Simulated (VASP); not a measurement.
Input of a VASP 6.6.1 run:

POSCAR

```
MgBr2
3.8812
    0.999911625271     -0.006754354323      0.010492888797
   -0.505805163352      0.843760434917      0.012368597341
    0.017240286509      0.033419818613      1.602796815418
Br Mg
2 1
Direct
    0.6666666667      0.3333333333      0.7500000000
    0.3333333333      0.6666666667      0.2500000000
    0.0000000000      0.0000000000      0.0000000000
```

The input INCAR.step1:

```
SYSTEM = MgBr2
ALGO = Normal
EDIFF = 1E-8
EDIFFG = -0.002
ENCUT = 600
GGA = PS
IBRION = 2
ISIF = 3
ISMEAR = 0
IVDW = 11
LASPH = .TRUE.
LCHARG = .FALSE.
LREAL = .FALSE.
LWAVE = .FALSE.
NELM = 100
NSW = 40
PREC = Accurate
SIGMA = 0.1
```

File INCAR.step2:

```
SYSTEM = MgBr2
ALGO = Normal
EDIFF = 1E-8
ENCUT = 600
GGA = PS
IBRION = 6
ISIF = 2
ISMEAR = 0
IVDW = 11
LASPH = .TRUE.
LCHARG = .FALSE.
LREAL = .FALSE.
LWAVE = .FALSE.
NELM = 100
NFREE = 2
NSW = 1
POTIM = 0.015
PREC = Accurate
SIGMA = 0.1
```

The input KPOINTS:

```
k-points
0
G
  6 6 4
  0 0 0
```

Potentials or basis: VASP PAW PBE potentials, release 64 (Br, Mg).

Run with:

```bash
$ cat potpaw_PBE.64/Br/POTCAR potpaw_PBE.64/Mg/POTCAR > POTCAR
$ cp INCAR.step1 INCAR
$ mpirun -np 1 vasp_std > vasp.out
$ cp CONTCAR POSCAR
$ cp INCAR.step2 INCAR
$ mpirun -np 1 vasp_std > vasp.out
```

(1) What does it give for the highest phonon frequency at Γ, LO-TO splitting left out?

(2) Estimate the dispersion energy per atom.

(3) What does it give for the relaxed volume?

(4) Estimate the space group after relaxing (to 0.05 Å).

Results:

(1) 307 cm⁻¹.

(2) -0.161 eV.

(3) 25.52 Å³/atom.

(4) P-3m1 (No. 164).

Caveat: the first step relaxes the cell, so the strain put on the starting cell is gone in the result; the PAW data sets were made with another functional, which shifts forces and pressure a little.

The PBEsol+D3 phonon run behind this took 25 min of wall time on one MPI rank of Intel Xeon Platinum 8488C (Sapphire Rapids). The host was shared with other jobs.
